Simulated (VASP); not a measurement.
# Sr3Ru2O7: the relaxed cell at several levels

How close do the usual functionals, with and without dispersion, come to the cell of Sr3Ru2O7? The levels: LDA, PBEsol, r2SCAN, r2SCAN + rVV10, PBEsol + D3(BJ), optB86b-vdW, BLYP + D3(BJ) and AM05. The start is a cell from a database of measured crystal structures.

Calculated with VASP 6.6.1; LDA, no spin polarisation; plane waves and PAW (Sr_sv, Ru_pv, O), in the first sound run; inputs show where later runs differ.

Experimental background.

“Temperature dependent bilayer ferromagnetism in Sr3Ru2O7” (2006, arxiv:cond-mat/0601134) reports for Sr3Ru2O7, n=2 Ruddlesden-Popper, tetragonal description, by neutron diffraction (image-furnace grown single crystal, 4 K): lattice constant a (a = b, tetragonal I4/mmm cell) 3.87 ± 0.01 Å [Averaged tetragonal I4/mmm description that ignores the RuO6 octahedral rotation …]; lattice constant c (c, tetragonal I4/mmm cell) 20.77 ± 0.05 Å [Averaged tetragonal I4/mmm description that ignores the RuO6 octahedral rotation …].

Most raw output is cut from this account.

### 1. The structure

Before any relaxation, the start is as follows. Symmetry: I4/mmm, No. 139, tetragonal system. Conventional cell: a = 3.890 Å, b = 3.890 Å, c = 20.552 Å, α = 90.00°, β = 90.00°, γ = 90.00°. Nearest to Sr lie 12 O at 2.75 to 2.77 Å. Nearest to Sr lie 9 O at 2.45 to 2.76 Å. Ru has 6 O at 1.95 to 2.01 Å nearest. O has 2 Ru at 2.00 Å and 4 Sr at 2.75 Å nearest. Nearest to O lie 1 Ru at 2.01 Å and 5 Sr at 2.45 to 2.76 Å. Nearest to O lie 2 Ru at 1.95 Å and 4 Sr at 2.68 to 2.77 Å. Farther neighbours and most contacts between anions are not listed.

### 2. Relaxation with LDA

Properties are meant for the cell that this level of theory prefers, so cell and atoms are relaxed first (ISIF = 3) until forces and stress are small; EDIFFG sets the threshold. LDA, the lowest rung, knows the local density alone.

INCAR reads:

```
SYSTEM = Sr3Ru2O7
PREC = Accurate
ENCUT = 560
EDIFF = 1E-06
NELM = 100
ISMEAR = -1
SIGMA = 0.05
LREAL = .FALSE.
ALGO = Normal
GGA = CA
NBANDS = 62
LASPH = .TRUE.
LORBIT = 11
LWAVE = .FALSE.
LCHARG = .FALSE.
KPAR = 8
IBRION = 2
NSW = 60
ISIF = 3
EDIFFG = -0.01
```

POSCAR reads:

```
Sr3Ru2O7
1.0
    0.0000000000     -3.8903000000      0.0000000000
   -3.8903000000      0.0000000000      0.0000000000
    1.9451500000     -1.9451500000    -10.2759950000
Sr Ru O
3 2 7
Direct
    0.5000000000      0.5000000000      0.0000000000
    0.3144000000      0.6856000000      0.3712000000
    0.6856000000      0.3144000000      0.6288000000
    0.0972000000      0.9028000000      0.8056000000
    0.9028000000      0.0972000000      0.1944000000
    0.0000000000      0.0000000000      0.0000000000
    0.1952000000      0.8048000000      0.6096000000
    0.8048000000      0.1952000000      0.3904000000
    0.5961000000      0.9039000000      0.8078000000
    0.0961000000      0.4039000000      0.8078000000
    0.4039000000      0.0961000000      0.1922000000
    0.9039000000      0.5961000000      0.1922000000
```

KPOINTS reads:

```
Automatic mesh
0
Gamma
5 5 5
0 0 0
```

Potentials, in the order of the species: Sr_sv, Ru_pv and O (PBE family, release 64).

Run with:

```bash
> mpirun -np 8 vasp_std
```

Run time: 7.6 min. Hardware: 8 MPI ranks of AMD EPYC 7R43, shared host; peak memory 2.8 GiB.

This run has no spin polarisation, although Ru can carry a moment. The PAW data sets were made with PBE, though LDA sets exist; this is a small mismatch. The run keeps the 16 symmetry operations of its start, so it cannot find a distortion of lower symmetry.

Step by step:

```csv
step,energy less that of the first step (eV),largest force (eV/Å),pressure (GPa),volume (Å³)
1,0.0000,0.2415,-6.70,155.52
2,-0.0167,0.6308,8.32,143.63
3,-0.1542,0.3982,0.40,149.20
4,-0.1709,0.1768,0.10,149.26
5,-0.1711,0.1768,0.07,149.27
6,-0.1761,0.1140,-0.17,149.40
7,-0.1770,0.1680,-0.33,149.48
8,-0.1803,0.0959,-0.08,149.24
9,-0.1812,0.0481,0.26,148.90
10,-0.1814,0.0354,0.17,148.98
11,-0.1818,0.0417,-0.01,149.15
12,-0.1819,0.0482,-0.10,149.24
13,-0.1821,0.0083,-0.01,149.19
```

```csv
"conventional cell, symmetrised",before,after,change
a (Å),3.890,3.819,-1.8 %
b (Å),3.890,3.819,-1.8 %
c (Å),20.552,20.459,-0.5 %
volume (Å³/atom),12.96,12.43,-4.1 %
```

The atoms that moved most (Å, as changes of fractional coordinates times the final cell):

```csv
atom,dx,dy,dz,length
O8,0.000,0.000,-0.036,0.036
O7,0.000,0.000,0.036,0.036
O10,0.000,0.000,0.035,0.035
O9,0.000,0.000,0.035,0.035
O12,0.000,0.000,-0.035,0.035
O11,0.000,0.000,-0.035,0.035
Ru5,0.000,0.000,-0.034,0.034
Ru4,0.000,0.000,0.034,0.034
```

Final coordinates:

```
Sr Ru O
1.0
     0.00000   -3.81903    0.00000
    -3.81903    0.00000    0.00000
     1.90951   -1.90951  -10.22926
Sr Ru O
3 2 7
Cartesian
  -1.9095 -1.9095 0.0000
  -1.9095 -1.9095 -3.8063
  0.0000 -3.8190 -6.4230
  -1.9095 -1.9095 -8.2071
  0.0000 -3.8190 -2.0221
  0.0000 0.0000 0.0000
  -1.9095 -1.9095 -6.1994
  0.0000 -3.8190 -4.0298
  -1.9095 -3.8190 -8.2280
  0.0000 -1.9095 -8.2280
  0.0000 -1.9095 -2.0012
  -1.9095 -3.8190 -2.0012
```

Numbers from this step:

| Item | Value |
| --- | --- |
| electrons | 100 |
| bands | 62 |
| irreducible k points | 18 |
| symmetry operations | 16 |
| free energy (TOTEN) | -92.7974 eV |
| energy at zero smearing | -92.7474 eV |
| Fermi energy | 5.716 eV |
| pressure | -0.006032 GPa |
| metallic | yes |
| SCF cycles over all ionic steps | 103 |

It ends with a largest force of 0.008 eV/Å and a pressure of -0.01 GPa. The volume lies -4.1 % from that of the database's start, which holds the thermal and zero-point expansion of its experiment. LDA is known to overbind. The conventional cell has a = 3.819 and c = 20.459 Å.

### 3. Relaxation with PBEsol

This step: PBEsol, no spin polarisation; plane waves and PAW (Sr_sv, Ru_pv, O) (VASP 6.6.1).

PBEsol restores the gradient expansion of exchange and is tuned for the cells of solids.

Changes to INCAR since step 2:

```diff
@@ -9,3 +9,3 @@
 ALGO = Normal
-GGA = CA
+GGA = PS
 NBANDS = 62
```

POSCAR is that of step 2.

KPOINTS is that of step 2.

Run with:

```bash
> mpirun -np 8 vasp_std
```

It took 8.9 min on 8 MPI ranks; peak memory 3.1 GiB.

The PAW data sets were made with PBE, which is usual practice but a small mismatch for other functionals.

Relaxation path:

```csv
step,energy less that of the first step (eV),largest force (eV/Å),pressure (GPa),volume (Å³)
1,0.0000,0.2919,-2.07,155.52
2,-0.0421,0.1869,1.95,151.78
3,-0.0457,0.2131,1.03,152.56
4,-0.0560,0.1127,-0.16,153.52
5,-0.0561,0.1121,-0.07,153.45
6,-0.0600,0.0990,-0.19,153.51
7,-0.0627,0.1420,-0.32,153.61
8,-0.0649,0.0283,-0.01,153.29
9,-0.0650,0.0248,0.11,153.17
10,-0.0650,0.0218,0.11,153.18
11,-0.0652,0.0252,0.00,153.27
12,-0.0652,0.0275,-0.07,153.33
13,-0.0652,0.0271,-0.05,153.31
14,-0.0652,0.0051,-0.02,153.29
```

```csv
"conventional cell, symmetrised",before,after,change
a (Å),3.890,3.850,-1.0 %
b (Å),3.890,3.850,-1.0 %
c (Å),20.552,20.679,+0.6 %
volume (Å³/atom),12.96,12.77,-1.4 %
```

The atoms that moved most (Å, as changes of fractional coordinates times the final cell):

```csv
atom,dx,dy,dz,length
O10,0.000,0.000,0.037,0.037
O9,0.000,0.000,0.037,0.037
O12,0.000,0.000,-0.037,0.037
O11,0.000,0.000,-0.037,0.037
Ru5,0.000,0.000,-0.035,0.035
Ru4,0.000,0.000,0.035,0.035
O8,0.000,0.000,-0.033,0.033
O7,0.000,0.000,0.033,0.033
```

The relaxed structure:

```xyz
12
Lattice="0.0000 -3.8505 0.0000 -3.8505 0.0000 0.0000 1.9252 -1.9252 -10.3395" Properties=species:S:1:pos:R:3 pbc="T T T"
Sr   -1.9252   -1.9252    0.0000
Sr   -1.9252   -1.9252   -3.8470
Sr    0.0000   -3.8505   -6.4925
Ru   -1.9252   -1.9252   -8.2946
Ru    0.0000   -3.8505   -2.0449
O     0.0000    0.0000    0.0000
O    -1.9252   -1.9252   -6.2700
O     0.0000   -3.8505   -4.0695
O    -1.9252   -3.8505   -8.3151
O     0.0000   -1.9252   -8.3151
O     0.0000   -1.9252   -2.0244
O    -1.9252   -3.8505   -2.0244
```

This step gave:

```
free energy (TOTEN)             : -86.7842 eV
energy at zero smearing         : -86.7324 eV
Fermi energy                    : 5.625 eV
pressure                        : -0.01665 GPa
SCF cycles over all ionic steps : 104
```

It ends at 12.77 Å³/atom, -1.4 % from the start, with -0.02 GPa left. The conventional cell has a = 3.850 and c = 20.679 Å.

### 4. Relaxation with r2SCAN

This step: r2SCAN, no spin polarisation; plane waves and PAW (Sr_sv, Ru_pv, O) (VASP 6.6.1).

r2SCAN adds the kinetic-energy density, costs more than a GGA and is run with LASPH.

Changes to INCAR since step 3:

```diff
@@ -9,5 +9,5 @@
 ALGO = Normal
-GGA = PS
+METAGGA = R2SCAN
+LASPH = .TRUE.
 NBANDS = 62
-LASPH = .TRUE.
 LORBIT = 11
```

POSCAR is that of step 3.

KPOINTS is that of step 3.

Run with:

```bash
> mpirun -np 8 vasp_std
```

Wall time 31 min (8 MPI ranks); peak memory 3.2 GiB.

The steps of the relaxation:

```csv
step,energy less that of the first step (eV),largest force (eV/Å),pressure (GPa),volume (Å³)
1,0.0000,0.4130,1.18,155.52
2,-0.0382,0.1499,-1.36,157.66
3,-0.0393,0.1650,-1.00,157.34
4,-0.0458,0.1223,0.55,155.96
5,-0.0465,0.1233,0.18,156.28
6,-0.0499,0.0895,0.15,156.30
7,-0.0539,0.0744,0.10,156.35
8,-0.0539,0.0702,0.10,156.35
9,-0.0542,0.0096,-0.27,156.62
10,-0.0542,0.0179,-0.15,156.54
11,-0.0543,0.0174,0.09,156.28
12,-0.0544,0.0044,0.00,156.37
```

```csv
"conventional cell, symmetrised",before,after,change
a (Å),3.890,3.874,-0.4 %
b (Å),3.890,3.874,-0.4 %
c (Å),20.552,20.837,+1.4 %
volume (Å³/atom),12.96,13.03,+0.5 %
```

The atoms that moved most (Å, as changes of fractional coordinates times the final cell):

```csv
atom,dx,dy,dz,length
O11,0.000,0.000,-0.036,0.036
O12,0.000,0.000,-0.036,0.036
O9,0.000,0.000,0.036,0.036
O10,0.000,0.000,0.036,0.036
Ru5,0.000,0.000,-0.032,0.032
Ru4,0.000,0.000,0.032,0.032
O7,0.000,0.000,0.028,0.028
O8,0.000,0.000,-0.028,0.028
```

The relaxed structure:

```
Sr Ru O
1.0
     0.00000   -3.87416    0.00000
    -3.87416    0.00000    0.00000
     1.93708   -1.93708  -10.41848
Sr Ru O
3 2 7
Direct
  0.50000 0.50000 0.00000
  0.31413 0.68587 0.37174
  0.68587 0.31413 0.62826
  0.09876 0.90124 0.80249
  0.90124 0.09876 0.19751
  0.00000 0.00000 0.00000
  0.19653 0.80347 0.60694
  0.80347 0.19653 0.39306
  0.59782 0.90218 0.80436
  0.09782 0.40218 0.80436
  0.40218 0.09782 0.19564
  0.90218 0.59782 0.19564
```

It ends at 13.03 Å³/atom, +0.5 % from the start, with 0.00 GPa left. The conventional cell has a = 3.874 and c = 20.837 Å.

### 5. Relaxation with r2SCAN + rVV10

This step: r2SCAN with rVV10, no spin polarisation; plane waves and PAW (Sr_sv, Ru_pv, O) (VASP 6.6.1).

LUSE_VDW switches on a nonlocal correlation term for dispersion.

Changes to INCAR since step 4:

```diff
@@ -10,2 +10,6 @@
 METAGGA = R2SCAN
+LUSE_VDW = .TRUE.
+IVDW_NL = 2
+BPARAM = 11.95
+CPARAM = 0.0093
 LASPH = .TRUE.
```

POSCAR is that of step 4.

KPOINTS is that of step 4.

Run with:

```bash
> mpirun -np 8 vasp_std
```

Wall time 35 min (8 MPI ranks); peak memory 5.4 GiB; 4.5 h of CPU time.

The steps of the relaxation:

```csv
step,energy less that of the first step (eV),largest force (eV/Å),pressure (GPa),volume (Å³)
1,0.0000,0.4164,-0.22,155.52
2,-0.0418,0.1584,0.02,155.11
3,-0.0418,0.1545,0.03,155.10
4,-0.0458,0.1198,0.00,155.13
5,-0.0467,0.1812,-0.02,155.15
6,-0.0491,0.1321,-0.04,155.15
7,-0.0521,0.0088,-0.12,155.16
8,-0.0521,0.0077,0.01,155.04
```

```csv
"conventional cell, symmetrised",before,after,change
a (Å),3.890,3.864,-0.7 %
b (Å),3.890,3.864,-0.7 %
c (Å),20.552,20.765,+1.0 %
volume (Å³/atom),12.96,12.92,-0.3 %
```

The atoms that moved most (Å, as changes of fractional coordinates times the final cell):

```csv
atom,dx,dy,dz,length
O10,0.000,0.000,0.034,0.034
O9,0.000,0.000,0.034,0.034
O12,0.000,0.000,-0.034,0.034
O11,0.000,0.000,-0.034,0.034
Ru5,0.000,0.000,-0.032,0.032
Ru4,0.000,0.000,0.032,0.032
O7,0.000,0.000,0.031,0.031
O8,0.000,0.000,-0.031,0.031
```

Final coordinates:

```cif
data_structure
_symmetry_space_group_name_H-M 'P 1'
_symmetry_Int_Tables_number 1
_cell_length_a 3.8643
_cell_length_b 3.8643
_cell_length_c 10.7360
_cell_angle_alpha 100.368
_cell_angle_beta 79.632
_cell_angle_gamma 90.000
_cell_volume 155.04
loop_
_atom_site_label
_atom_site_type_symbol
_atom_site_fract_x
_atom_site_fract_y
_atom_site_fract_z
_atom_site_occupancy
Sr1 Sr 0.50000 0.50000 0.00000 1
Sr2 Sr 0.31407 0.68593 0.37185 1
Sr3 Sr 0.68593 0.31407 0.62815 1
Ru4 Ru 0.09873 0.90127 0.80254 1
Ru5 Ru 0.90127 0.09873 0.19746 1
O6 O 0.00000 0.00000 0.00000 1
O7 O 0.19670 0.80330 0.60660 1
O8 O 0.80330 0.19670 0.39340 1
O9 O 0.59774 0.90226 0.80453 1
O10 O 0.09774 0.40226 0.80453 1
O11 O 0.40226 0.09774 0.19547 1
O12 O 0.90226 0.59774 0.19547 1
```

It ends at 12.92 Å³/atom, -0.3 % from the start, with 0.01 GPa left. The conventional cell has a = 3.864 and c = 20.765 Å. Against plain r2SCAN, the dispersion term moves a by -0.3 % and c by -0.3 %.

### 6. Relaxation with PBEsol + D3(BJ)

This step: PBEsol with D3(BJ), no spin polarisation; plane waves and PAW (Sr_sv, Ru_pv, O) (VASP 6.6.1).

A dispersion term adds the long-range attraction that semilocal functionals lack. D3 with Becke-Johnson damping keeps a finite attraction at short range.

Changes to INCAR since step 5:

```diff
@@ -9,9 +9,6 @@
 ALGO = Normal
-METAGGA = R2SCAN
-LUSE_VDW = .TRUE.
-IVDW_NL = 2
-BPARAM = 11.95
-CPARAM = 0.0093
+GGA = PS
+IVDW = 12
+NBANDS = 62
 LASPH = .TRUE.
-NBANDS = 62
 LORBIT = 11
```

POSCAR is that of step 5.

KPOINTS is that of step 5.

Run with:

```bash
> mpirun -np 8 vasp_std
```

Elapsed: 7.3 min, on 8 MPI ranks; peak memory 3.2 GiB.

It ends at 12.53 Å³/atom, -3.3 % from the start, with 0.02 GPa left. The conventional cell has a = 3.829 and c = 20.516 Å. Against plain PBEsol, the dispersion term moves a by -0.6 % and c by -0.8 %.

### 7. Relaxation with optB86b-vdW

This step: optB86b-vdW, no spin polarisation; plane waves and PAW (Sr_sv, Ru_pv, O) (VASP 6.6.1).

optB86b-vdW pairs nonlocal correlation with a less repulsive exchange of B86b form.

Changes to INCAR since step 6:

```diff
@@ -9,6 +9,9 @@
 ALGO = Normal
-GGA = PS
-IVDW = 12
+GGA = MK
+AGGAC = 0
+LUSE_VDW = .TRUE.
+PARAM1 = 0.1234
+PARAM2 = 1
+LASPH = .TRUE.
 NBANDS = 62
-LASPH = .TRUE.
 LORBIT = 11
```

POSCAR is that of step 6.

KPOINTS is that of step 6.

Run with:

```bash
> mpirun -np 8 vasp_std
```

Elapsed: 22 min, on 8 MPI ranks; peak memory 6.2 GiB.

It ends at 13.01 Å³/atom, +0.4 % from the start, with 0.06 GPa left. The conventional cell has a = 3.874 and c = 20.817 Å.

### 8. Relaxation with BLYP + D3(BJ)

This step: BLYP with D3(BJ), no spin polarisation; plane waves and PAW (Sr_sv, Ru_pv, O) (VASP 6.6.1).

BLYP comes from molecular chemistry and underbinds dense solids.

Changes to INCAR since step 7:

```diff
@@ -9,9 +9,14 @@
 ALGO = Normal
-GGA = MK
-AGGAC = 0
-LUSE_VDW = .TRUE.
-PARAM1 = 0.1234
-PARAM2 = 1
+GGA = B5
+ALDAX = 1
+AGGAX = 1
+AGGAC = 1
+ALDAC = 0
+IVDW = 12
+VDW_S6 = 1
+VDW_S8 = 2.6996
+VDW_A1 = 0.4298
+VDW_A2 = 4.2359
+NBANDS = 62
 LASPH = .TRUE.
-NBANDS = 62
 LORBIT = 11
```

POSCAR is that of step 7.

KPOINTS is that of step 7.

Run with:

```bash
> mpirun -np 8 vasp_std
```

The job ended after 12 min (8 MPI ranks; peak memory 3.2 GiB; 1.7 h of CPU time).

It ends at 13.23 Å³/atom, +2.1 % from the start, with 0.05 GPa left. The conventional cell has a = 3.896 and c = 20.912 Å.

### 9. Relaxation with AM05

This step: AM05, no spin polarisation; plane waves and PAW (Sr_sv, Ru_pv, O) (VASP 6.6.1).

AM05 is built from the electron gas and the surface model, and does well on lattice constants.

Changes to INCAR since step 8:

```diff
@@ -9,12 +9,3 @@
 ALGO = Normal
-GGA = B5
-ALDAX = 1
-AGGAX = 1
-AGGAC = 1
-ALDAC = 0
-IVDW = 12
-VDW_S6 = 1
-VDW_S8 = 2.6996
-VDW_A1 = 0.4298
-VDW_A2 = 4.2359
+GGA = AM
 NBANDS = 62
```

POSCAR is that of step 8.

KPOINTS is that of step 8.

Run with:

```bash
> mpirun -np 8 vasp_std
```

It took 7.4 min on 8 MPI ranks; peak memory 3.1 GiB; 59 min of CPU time.

It ends at 12.81 Å³/atom, -1.1 % from the start, with 0.00 GPa left. The conventional cell has a = 3.853 and c = 20.717 Å.

### 10. The cells as a table

This step: relaxed cells at several levels; plane waves and PAW (VASP 6.6.1).

This step runs nothing: it gathers the runs above.

Lengths are those of the conventional cell; cost is the wall time of each run, as given at its step, times its ranks, without the set-up around it. Results by level, by row:

```csv
level,volume (Å³/atom),change from the start (%),a (Å),c (Å),cost (core minutes)
LDA,12.43,-4.1,3.819,20.46,60.5
PBEsol,12.77,-1.4,3.85,20.68,71.5
r2SCAN,13.03,0.5,3.874,20.84,245
r2SCAN + rVV10,12.92,-0.3,3.864,20.77,276
PBEsol + D3(BJ),12.53,-3.3,3.829,20.52,58.5
optB86b-vdW,13.01,0.4,3.874,20.82,177
BLYP + D3(BJ),13.23,2.1,3.896,20.91,99.8
AM05,12.81,-1.1,3.853,20.72,59.2
```

### 11. Summary of results

| Item | Value |
| --- | --- |
| volume, LDA | 12.43 Å³/atom |
| volume, PBEsol | 12.77 Å³/atom |
| volume, r2SCAN | 13.03 Å³/atom |
| volume, r2SCAN + rVV10 | 12.92 Å³/atom |
| volume, PBEsol + D3(BJ) | 12.53 Å³/atom |
| volume, optB86b-vdW | 13.01 Å³/atom |
| volume, BLYP + D3(BJ) | 13.23 Å³/atom |
| volume, AM05 | 12.81 Å³/atom |

**Reading.** For Sr3Ru2O7 the levels give volumes between 12.43 Å³/atom (LDA) and 13.23 Å³/atom (BLYP + D3(BJ)), a spread of 6.4 %, while the cost of the finished runs spans a factor of 4.7. Within 1 % of experiment on every length: PBEsol, r2SCAN, r2SCAN + rVV10, optB86b-vdW, BLYP + D3(BJ) and AM05. The nearest, r2SCAN + rVV10, took 4.7 times the core time of AM05 and lowers the largest miss from 0.45 to 0.15 %. Thermal and zero-point expansion, often some tenths of a per cent in length, bear on this order: with the measured lengths lowered by an assumed 0.4 % the nearest becomes PBEsol. The costs hold the number of ionic steps as well as the price of the functional. The closing table has room for seven levels; AM05 stands in the table of levels alone. Adding rVV10 to r2SCAN changes the volume by -0.9 % (a by -0.3 % and c by -0.3 %). Adding D3(BJ) to PBEsol changes the volume by -1.9 % (a by -0.6 % and c by -0.8 %). Within 0.02 Å all end in space group I4/mmm; the runs can't lower the symmetry of the start. Magnetism was not tested. Each is a single relaxation on the plane waves of the start cell, so larger changes of volume carry a basis-set error that was not tested here.

Calculation against experiment:

| quantity | measured | LDA | PBEsol | r2SCAN | r2SCAN + rVV10 | PBEsol + D3(BJ) | optB86b-vdW | BLYP + D3(BJ) |
| --- | --- | --- | --- | --- | --- | --- | --- | --- |
| lattice constant a (Å) | 3.87 | 3.819 (-1.3 %) | 3.850 (-0.5 %) | 3.874 (+0.1 %) | 3.864 (-0.1 %) | 3.829 (-1.1 %) | 3.874 (+0.1 %) | 3.896 (+0.7 %) |
| lattice constant c (Å) | 20.77 | 20.459 (-1.5 %) | 20.679 (-0.4 %) | 20.837 (+0.3 %) | 20.765 (-0.0 %) | 20.516 (-1.2 %) | 20.817 (+0.2 %) | 20.912 (+0.7 %) |

Measured values from arxiv:cond-mat/0601134 (2006).

Verdict: For the lattice constant a, of the levels listed nearest comes optB86b-vdW (+0.1 %, good agreement) and farthest LDA (-1.3 %, fair agreement). For the lattice constant c, of the levels listed nearest comes r2SCAN + rVV10 (-0.0 %, good agreement) and farthest LDA (-1.5 %, fair agreement). The grades are ours: good and fair within 0.7 and 1.5 % for the lattice constant a and 0.8 and 2 % for the lattice constant c. For lattice constants the calculation has a static lattice, without zero-point motion or thermal expansion (measured at up to 4 K).

[Lines on the potential files, build, host, timing and source positions are cut from VASP's logs without a mark.]

[Logs are printed without paths, hosts, clocks, repeated set-up lines and the standing remarks that a program may print on its own settings, such as how far it seeks lower states.]

[Hosts, paths, dates, database ids (printed as entryN), source tags and the programs' standing remarks are cut or masked in the printed files.]

[A measured line is paired with the nearest computed mode of its activity, which favours agreement.]

[In band tables of VASP the shares of atoms and orbitals are scaled to a sum of 1 inside the atoms' spheres.]
